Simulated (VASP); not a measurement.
# ZnPt (P4/mmm) in VASP: further runs

ZnPt is run at these levels: r2SCAN; tasks: single point.

Program: VASP 6.6.1. These are calculated values, not measurements. Logs are shortened: lines on timing, memory, paths and dates and some standing lists are left out, and cuts for length are marked.

### Step 1. The cell of the first run

The structure is tetragonal, space group P4/mmm (No. 123). Conventional cell: a = 2.864 Å, b = 2.864 Å, c = 3.510 Å, α = 90.00°, β = 90.00°, γ = 90.00°. Zn (site symmetry 4/mmm) has 8 Pt at 2.68 Å and 4 Zn at 2.86 Å within 3.5 Å. Within 3.5 Å of Pt (site symmetry 4/mmm) lie 8 Zn at 2.68 Å and 4 Pt at 2.86 Å.

### Step 2. Single point, r2SCAN

Input file POSCAR:

```
ZnPt
1.0
    2.8640000000      0.0000000000      0.0000000000
    0.0000000000      2.8640000000      0.0000000000
    0.0000000000      0.0000000000      3.5100000000
Zn Pt
1 1
Direct
    0.5000000000      0.5000000000      0.5000000000
    0.0000000000      0.0000000000      0.0000000000
```

Input file INCAR.step1:

```
ALGO = Normal
EDIFF = 1E-4
ENCUT = 520
GGA = PE
ISMEAR = 0
LASPH = T
LCHARG = F
LREAL = F
LWAVE = T
NBANDS = 18
NELM = 100
PREC = Accurate
SIGMA = 0.15
```

Input file INCAR.step2:

```
ALGO = Normal
EDIFF = 1E-7
ENCUT = 520
ISIF = 2
ISMEAR = 0
ISTART = 1
LASPH = T
LCHARG = F
LMIXTAU = T
LREAL = F
LWAVE = F
METAGGA = R2SCAN
NBANDS = 18
NELM = 100
PREC = Accurate
SIGMA = 0.15
```

Input file KPOINTS:

```
k-points
0
Gamma
  16 16 14
```

Potentials or basis: VASP PAW PBE potentials, release 64 (Zn, Pt).

Command:

```console
$ cat potpaw_PBE.64/Zn/POTCAR potpaw_PBE.64/Pt/POTCAR > POTCAR
$ cp INCAR.step1 INCAR
$ mpirun -np 1 vasp_std > vasp.out
$ cp INCAR.step2 INCAR
$ mpirun -np 1 vasp_std > vasp.out
```

OUTCAR:

```text
EDIFF = 1E-7
   ENCUT = 520
   ISIF = 2
   ISMEAR = 0
   ISTART = 1
   LASPH = T
   LREAL = F
   METAGGA = R2SCAN
   NELM = 100
   PREC = Accurate

 ion  position               nearest neighbor table
   1  0.500  0.500  0.500-   2 2.68   2 2.68   2 2.68   2 2.68   2 2.68   2 2.68   2 2.68   2 2.68

   2  0.000  0.000  0.000-   1 2.68   1 2.68   1 2.68   1 2.68   1 2.68   1 2.68   1 2.68   1 2.68

  LATTYP: Found a simple tetragonal cell.
 ALAT       =     2.8640000000
 C/A-ratio  =     1.2255586592

  Lattice vectors:

 A1 = (   2.8640000000,   0.0000000000,   0.0000000000)
 A2 = (   0.0000000000,   2.8640000000,   0.0000000000)
 A3 = (   0.0000000000,   0.0000000000,   3.5100000000)

Analysis of symmetry for initial positions (statically):
=====================================================================
 Subroutine PRICEL returns:
 Original cell was already a primitive cell.

 Routine SETGRP: Setting up the symmetry group for a
 simple tetragonal supercell.

 Subroutine GETGRP returns: Found 16 space group operations
 (whereof 16 operations were pure point group operations)
 out of a pool of 16 trial point group operations.

The static configuration has the point symmetry D_4h.

Analysis of symmetry for dynamics (positions and initial velocities):
=====================================================================
 Subroutine PRICEL returns:
 Original cell was already a primitive cell.

 Routine SETGRP: Setting up the symmetry group for a
 simple tetragonal supercell.

 Subroutine GETGRP returns: Found 16 space group operations
 (whereof 16 operations were pure point group operations)
 out of a pool of 16 trial point group operations.

The dynamic configuration has the point symmetry D_4h.

 Subroutine INISYM returns: Found 16 space group operations
 (whereof 16 operations are pure point group operations),
 and found     1 'primitive' translations

----------------------------------------------------------------------------------------

                                     Primitive cell

  volume of cell :      28.7908

  direct lattice vectors                    reciprocal lattice vectors
     2.864000000  0.000000000  0.000000000     0.349162011  0.000000000  0.000000000
     0.000000000  2.864000000  0.000000000     0.000000000  0.349162011  0.000000000
     0.000000000  0.000000000  3.510000000     0.000000000  0.000000000  0.284900285

  length of vectors
     2.864000000  2.864000000  3.510000000     0.349162011  0.349162011  0.284900285

  position of ions in fractional coordinates (direct lattice)
     0.500000000  0.500000000  0.500000000
     0.000000000  0.000000000  0.000000000

  ion indices of the primitive-cell ions
   primitive index   ion index
                 1           1
                 2           2

----------------------------------------------------------------------------------------

 KPOINTS: k-points

Automatic generation of k-mesh.
 Grid dimensions read from file:
 generate k-points for:   16   16   14

 Generating k-lattice:

  Cartesian coordinates                     Fractional coordinates (reciprocal lattice)
     0.021822626  0.000000000  0.000000000     0.062500000  0.000000000  0.000000000
     0.000000000  0.021822626  0.000000000     0.000000000  0.062500000  0.000000000
     0.000000000  0.000000000  0.020350020     0.000000000  0.000000000  0.071428571

  Length of vectors
     0.021822626  0.021822626  0.020350020

  Shift w.r.t. Gamma in fractional coordinates (k-lattice)
     0.000000000  0.000000000  0.000000000

 Subroutine IBZKPT returns following result:
 ===========================================

 Found    360 irreducible k-points:

 Following reciprocal coordinates:
            Coordinates               Weight
  0.000000  0.000000  0.000000      1.000000
  0.062500  0.000000  0.000000      4.000000
  0.125000  0.000000  0.000000      4.000000
  0.187500  0.000000  0.000000      4.000000
  0.250000  0.000000  0.000000      4.000000
  0.312500  0.000000  0.000000      4.000000
[... 16 lines left out ...]
  0.437500  0.125000  0.000000      8.000000
  0.500000  0.125000  0.000000      4.000000
 [... further k-points ...]
   k-points           NKPTS =    360   k-points in BZ     NKDIM =    360   number of bands    NBANDS=     18
   number of dos      NEDOS =    301   number of ions     NIONS =      2
   total plane-waves  NPLWV =  16128
   dimension x,y,z NGX =    24 NGY =   24 NGZ =   28
   dimension x,y,z NGXF=    48 NGYF=   48 NGZF=   56
   ions per type =               1   1
   NGX,Y,Z   is equivalent  to a cutoff of  13.93, 13.93, 13.26 a.u.
   NGXF,Y,Z  is equivalent  to a cutoff of  27.86, 27.86, 26.52 a.u.
 SYSTEM =  unknown system
   PREC   = accura    normal or accurate (medium, high low for compatibility)
   ISTART =      1    job   : 0-new  1-cont  2-samecut
   ICHARG =      0    charge: 1-file 2-atom 10-const
   ISPIN  =      1    spin polarized calculation?
   LNONCOLLINEAR =      F non collinear calculations
   LSORBIT =      F    spin-orbit coupling
   LASPH  =      T    aspherical Exc in radial PAW
   ENCUT  =  520.0 eV  38.22 Ry    6.18 a.u.   5.33  5.33  6.53*2*pi/ulx,y,z
   NELM   =    100;   NELMIN=  2; NELMDL=  0     # of ELM steps
   EDIFF  = 0.1E-06   stopping-criterion for ELM
   LREAL  =      F    real-space projection
   EDIFFG = 0.1E-05   stopping-criterion for IOM
   NSW    =      0    number of steps for IOM
   IBRION =     -1    ionic relax: 0-MD 1-quasi-New 2-CG
   NFREE  =      0    steps in history (QN), initial steepest desc. (CG)
   ISIF   =      2    stress and relaxation
   ISYM   =      2    0-nonsym 1-usesym 2-fastsym
   POTIM  = 0.5000    time-step for ionic-motion
   TEBEG  =    0.0;   TEEND  =   0.0 temperature during run
   PSTRESS=    0.0 pullay stress
   NELECT =      22.0000    total number of electrons
   NUPDOWN=      -1.0000    fix difference up-down
   EMIN   =  10.00;   EMAX   =-10.00  energy-range for DOS
   EFERMI =   0.00;   METHOD = LEGACY
   ISMEAR =     0;   SIGMA  =   0.15  broadening in eV -4-tet -1-fermi 0-gaus
   EFERMI_NEDOS =   21; number of points for ismear=-14 and -15
   IALGO  =     38    algorithm
   IMIX   =      4    mixing-type and parameters
     AMIX     =   0.40;   BMIX     =  1.00
     AMIX_MAG =   1.60;   BMIX_MAG =  1.00
  volume/ion in A,a.u.               =      14.40        97.14
  Fermi-wavevector in a.u.,A,eV,Ry     =   1.496688  2.828331 30.478080  2.240076
  Thomas-Fermi vector in A             =   2.608673
   LORBIT       =      0    0 simple, 1 ext, 2 COOP (PROOUT), +10 PAW based schemes
   METAGGA = R2SCAN    functional components
   LHFCALC =     F    Hartree Fock is set to
   AEXX    =    0.0000 exact exchange contribution
   IVDW    =     0    specifies the selected vdW correction
   LEPSILON=     F    determine dielectric tensor
   LRPA    =     F    only Hartree local field effects (RPA)
 non-spin polarized calculation
 Gauss-broadening in eV      SIGMA  =   0.15
  energy-cutoff  :      520.00
  volume of cell :       28.79
 maximum number of plane-waves:       797
 NGX is ok and might be reduce to    24
   NGX = 11   NGY = 11   NGZ = 13

 number of electron      22.0000007 magnetization

 Free energy of the ion-electron system (eV)
  ---------------------------------------------------
  ext. energy  EPLUGINS =         0.00000000
  ---------------------------------------------------
  free energy    TOTEN  =       -61.65625044 eV

  energy without entropy =      -61.65173421  energy(sigma->0) =      -61.65399232

 E-fermi :   7.2124     XC(G=0): -13.9480

 val. band max:        7.2017133657   @ k =   0.5000   0.4375   0.5000
 cond. band min:       7.2735793834   @ k =   0.2500   0.2500   0.5000
 fundamental gap:      0.0718660176
 Fermi energy:         7.2124166316

 k-point     1 :       0.0000    0.0000    0.0000
  band No.  band energies     occupation
      1      -3.5030      2.00000
      2      -0.8011      2.00000
      3      -0.7676      2.00000
      4      -0.0037      2.00000
      5      -0.0037      2.00000
      6       0.2199      2.00000
[... 10 lines left out ...]
     17      23.5424      0.00000
     18      25.4261      0.00000

 k-point     2 :       0.0625    0.0000    0.0000
  band No.  band energies     occupation
      1      -3.4130      2.00000
      2      -0.7764      2.00000
      3      -0.7442      2.00000
      4      -0.0118      2.00000
      5       0.0033      2.00000
      6       0.2122      2.00000
[... 10 lines left out ...]
     17      24.0516      0.00000
     18      25.4751      0.00000

 k-point     3 :       0.1250    0.0000    0.0000
  band No.  band energies     occupation
      1      -3.1471      2.00000
      2      -0.7206      2.00000
      3      -0.6638      2.00000
      4      -0.0347      2.00000
      5       0.0232      2.00000
      6       0.1903      2.00000
[... 10 lines left out ...]
     17      25.5148      0.00000
     18      25.7272      0.00000

 k-point     4 :       0.1875    0.0000    0.0000
  band No.  band energies     occupation
      1      -2.7184      2.00000
      2      -0.6462      2.00000
      3      -0.5359      2.00000
      4      -0.0680      2.00000
      5       0.0532      2.00000
      6       0.1580      2.00000
[... 375 lines left out ...]
      4      -0.1930      2.00000
      5       0.0356      2.00000
      6       0.3583      2.00000
[... 10 lines left out ...]
     17      21.8383      0.00000
     18      23.2209      0.00000

 k-point    23 :       0.4375    0.1250    0.0000
  band No.  band energies     occupation
      1      -0.4055      2.00000
      2      -0.2542      2.00000
      3      -0.2526      2.00000
      4      -0.1945      2.00000
      5       0.0213      2.00000
      6       0.7891      2.00000
[... 10 lines left out ...]
     17      20.5088      0.00000
     18      22.8627      0.00000

 k-point    24 :       0.5000    0.1250    0.0000
  band No.  band energies     occupation
      1      -0.2974      2.00000
      2      -0.2687      2.00000
      3      -0.2574      2.00000
      4      -0.1948      2.00000
      5       0.0153      2.00000
      6       1.0748      2.00000
[... 10 lines left out ...]
     17      19.6450      0.00000
     18      22.7820      0.00000

 [... further k-points ...]
[... 5 lines left out ...]
  --------------------------------------------------------------------------------------
  -------------------------------------------------------------------------------------
  Total       -0.4189459     -0.4189459     -0.4636210      0.0000000      0.0000000      0.0000000
  in kB      -23.3139271    -23.3139271    -25.8000488      0.0000000      0.0000000      0.0000000
  external PRESSURE =     -24.1426343 kB  Pullay stress =       0.0000000 kB

 VOLUME and BASIS-vectors are now :
 -----------------------------------------------------------------------------
  energy-cutoff  :      520.00
  volume of cell :       28.79
      direct lattice vectors                 reciprocal lattice vectors
     2.864000000  0.000000000  0.000000000     0.349162011  0.000000000  0.000000000
     0.000000000  2.864000000  0.000000000     0.000000000  0.349162011  0.000000000
     0.000000000  0.000000000  3.510000000     0.000000000  0.000000000  0.284900285

 POSITION                                       TOTAL-FORCE (eV/Angst)
 -----------------------------------------------------------------------------------
      1.43200      1.43200      1.75500         0.000000      0.000000      0.000000
      0.00000      0.00000      0.00000         0.000000      0.000000      0.000000
 -----------------------------------------------------------------------------------
    total drift:                                0.000000      0.000000     -0.000000

  FREE ENERGIE OF THE ION-ELECTRON SYSTEM (eV)
  ---------------------------------------------------
  free  energy   TOTEN  =       -61.6562504378 eV

  energy  without entropy=      -61.6517342085  energy(sigma->0) =      -61.65399232
```

Run time: 6.8 min. Hardware: 1 thread of AMD EPYC 7R13 (Zen 3), shared host; peak memory 0.28 GiB.

What came out:

```yaml
Free_energy: -61.6563 eV
Pressure: -2.4 GPa
Band_gap_on_the_k_mesh: zero (band 11 reaches 10.85 eV, above the bottom of band 12 at 5.53 eV)
```

Caveat: the PAW data sets were made with another functional, which shifts forces and pressure a little; spin-orbit coupling is left out, which moves the levels of the heavy elements.

### Step 3. Single point, r2SCAN

POSCAR is that of step 2.

Input file INCAR.step1:

```
PREC     = Accurate       # precision mode
ENCUT    = 520            # plane-wave cutoff, eV
ISMEAR   = 0              # smearing method
SIGMA    = 0.15           # smearing width, eV
LREAL    = F              # projectors in reciprocal space
LASPH    = T              # aspherical terms in the spheres
NELM     = 100            # most SCF steps
NBANDS   = 18             # bands
GGA      = PE             # functional
ALGO     = Normal         # electronic algorithm
EDIFF    = 1E-4           # SCF threshold, eV
LWAVE    = T              # write WAVECAR
LCHARG   = F              # write CHGCAR
```

Input file INCAR.step2:

```
PREC     = Accurate       # precision mode
ENCUT    = 520            # plane-wave cutoff, eV
EDIFF    = 1E-6           # SCF threshold, eV
ISMEAR   = 0              # smearing method
SIGMA    = 0.15           # smearing width, eV
LREAL    = F              # projectors in reciprocal space
LASPH    = T              # aspherical terms in the spheres
NELM     = 100            # most SCF steps
ALGO     = Normal         # electronic algorithm
ISIF     = 2              # what is computed and relaxed
LWAVE    = F              # write WAVECAR
LCHARG   = F              # write CHGCAR
METAGGA  = R2SCAN         # meta-GGA
LMIXTAU  = T            
NBANDS   = 18             # bands
ISTART   = 1
```

Input file KPOINTS:

```
Automatic mesh
0
Gamma
  18 18 16
```

Potentials or basis: VASP PAW PBE potentials, release 64 (Zn, Pt).

Command:

```console
$ cat potpaw_PBE.64/Zn/POTCAR potpaw_PBE.64/Pt/POTCAR > POTCAR
$ cp INCAR.step1 INCAR
$ mpirun -np 1 vasp_std > vasp.out
$ cp INCAR.step2 INCAR
$ mpirun -np 1 vasp_std > vasp.out
```

It took 9.2 min on 1 thread of AMD EPYC 7R13 (Zen 3), shared host; peak memory 0.34 GiB.

It converged, with:

- Free energy: -61.6555 eV
- Pressure: -2.4 GPa
- Band gap on the k mesh: zero (band 11 reaches 10.75 eV, above the bottom of band 12 at 5.56 eV)

Stress tensor (GPa, compression positive):
```
-2.34  0.00  0.00
 0.00 -2.34  0.00
 0.00  0.00 -2.49
```

Levels at points of the mesh, in eV from the Fermi level:
| k point | band 7 | band 8 | band 9 | band 10 | band 11 | band 12 | band 13 | band 14 | band 15 | band 16 |
| --- | --- | --- | --- | --- | --- | --- | --- | --- | --- | --- |
| (0.00, 0.00, 0.00) | -4.77 | -4.18 | -1.63 | -1.63 | -1.07 | 2.62 | 8.90 | 8.90 | 9.40 | 15.64 |
| (0.50, 0.00, 0.00) | -4.46 | -4.42 | -4.19 | -2.81 | -1.71 | 1.24 | 9.61 | 10.04 | 12.05 | 13.10 |
| (0.50, 0.50, 0.00) | -2.77 | -2.75 | -2.75 | -0.35 | -0.35 | 0.21 | 5.32 | 6.02 | 9.74 | 12.53 |
| (0.00, 0.00, 0.50) | -6.08 | -5.10 | -2.53 | -2.53 | -2.03 | -1.13 | 12.79 | 14.50 | 14.50 | 14.71 |
| (0.50, 0.00, 0.50) | -4.38 | -2.26 | -1.86 | -1.71 | -1.31 | -1.26 | 3.22 | 4.53 | 14.40 | 16.08 |
| (0.50, 0.50, 0.50) | -5.31 | -5.31 | -1.39 | 0.22 | 3.21 | 5.28 | 5.28 | 5.73 | 7.40 | 7.40 |

Caveat: the PAW data sets were made with another functional, which shifts forces and pressure a little; spin-orbit coupling is left out, which moves the levels of the heavy elements.
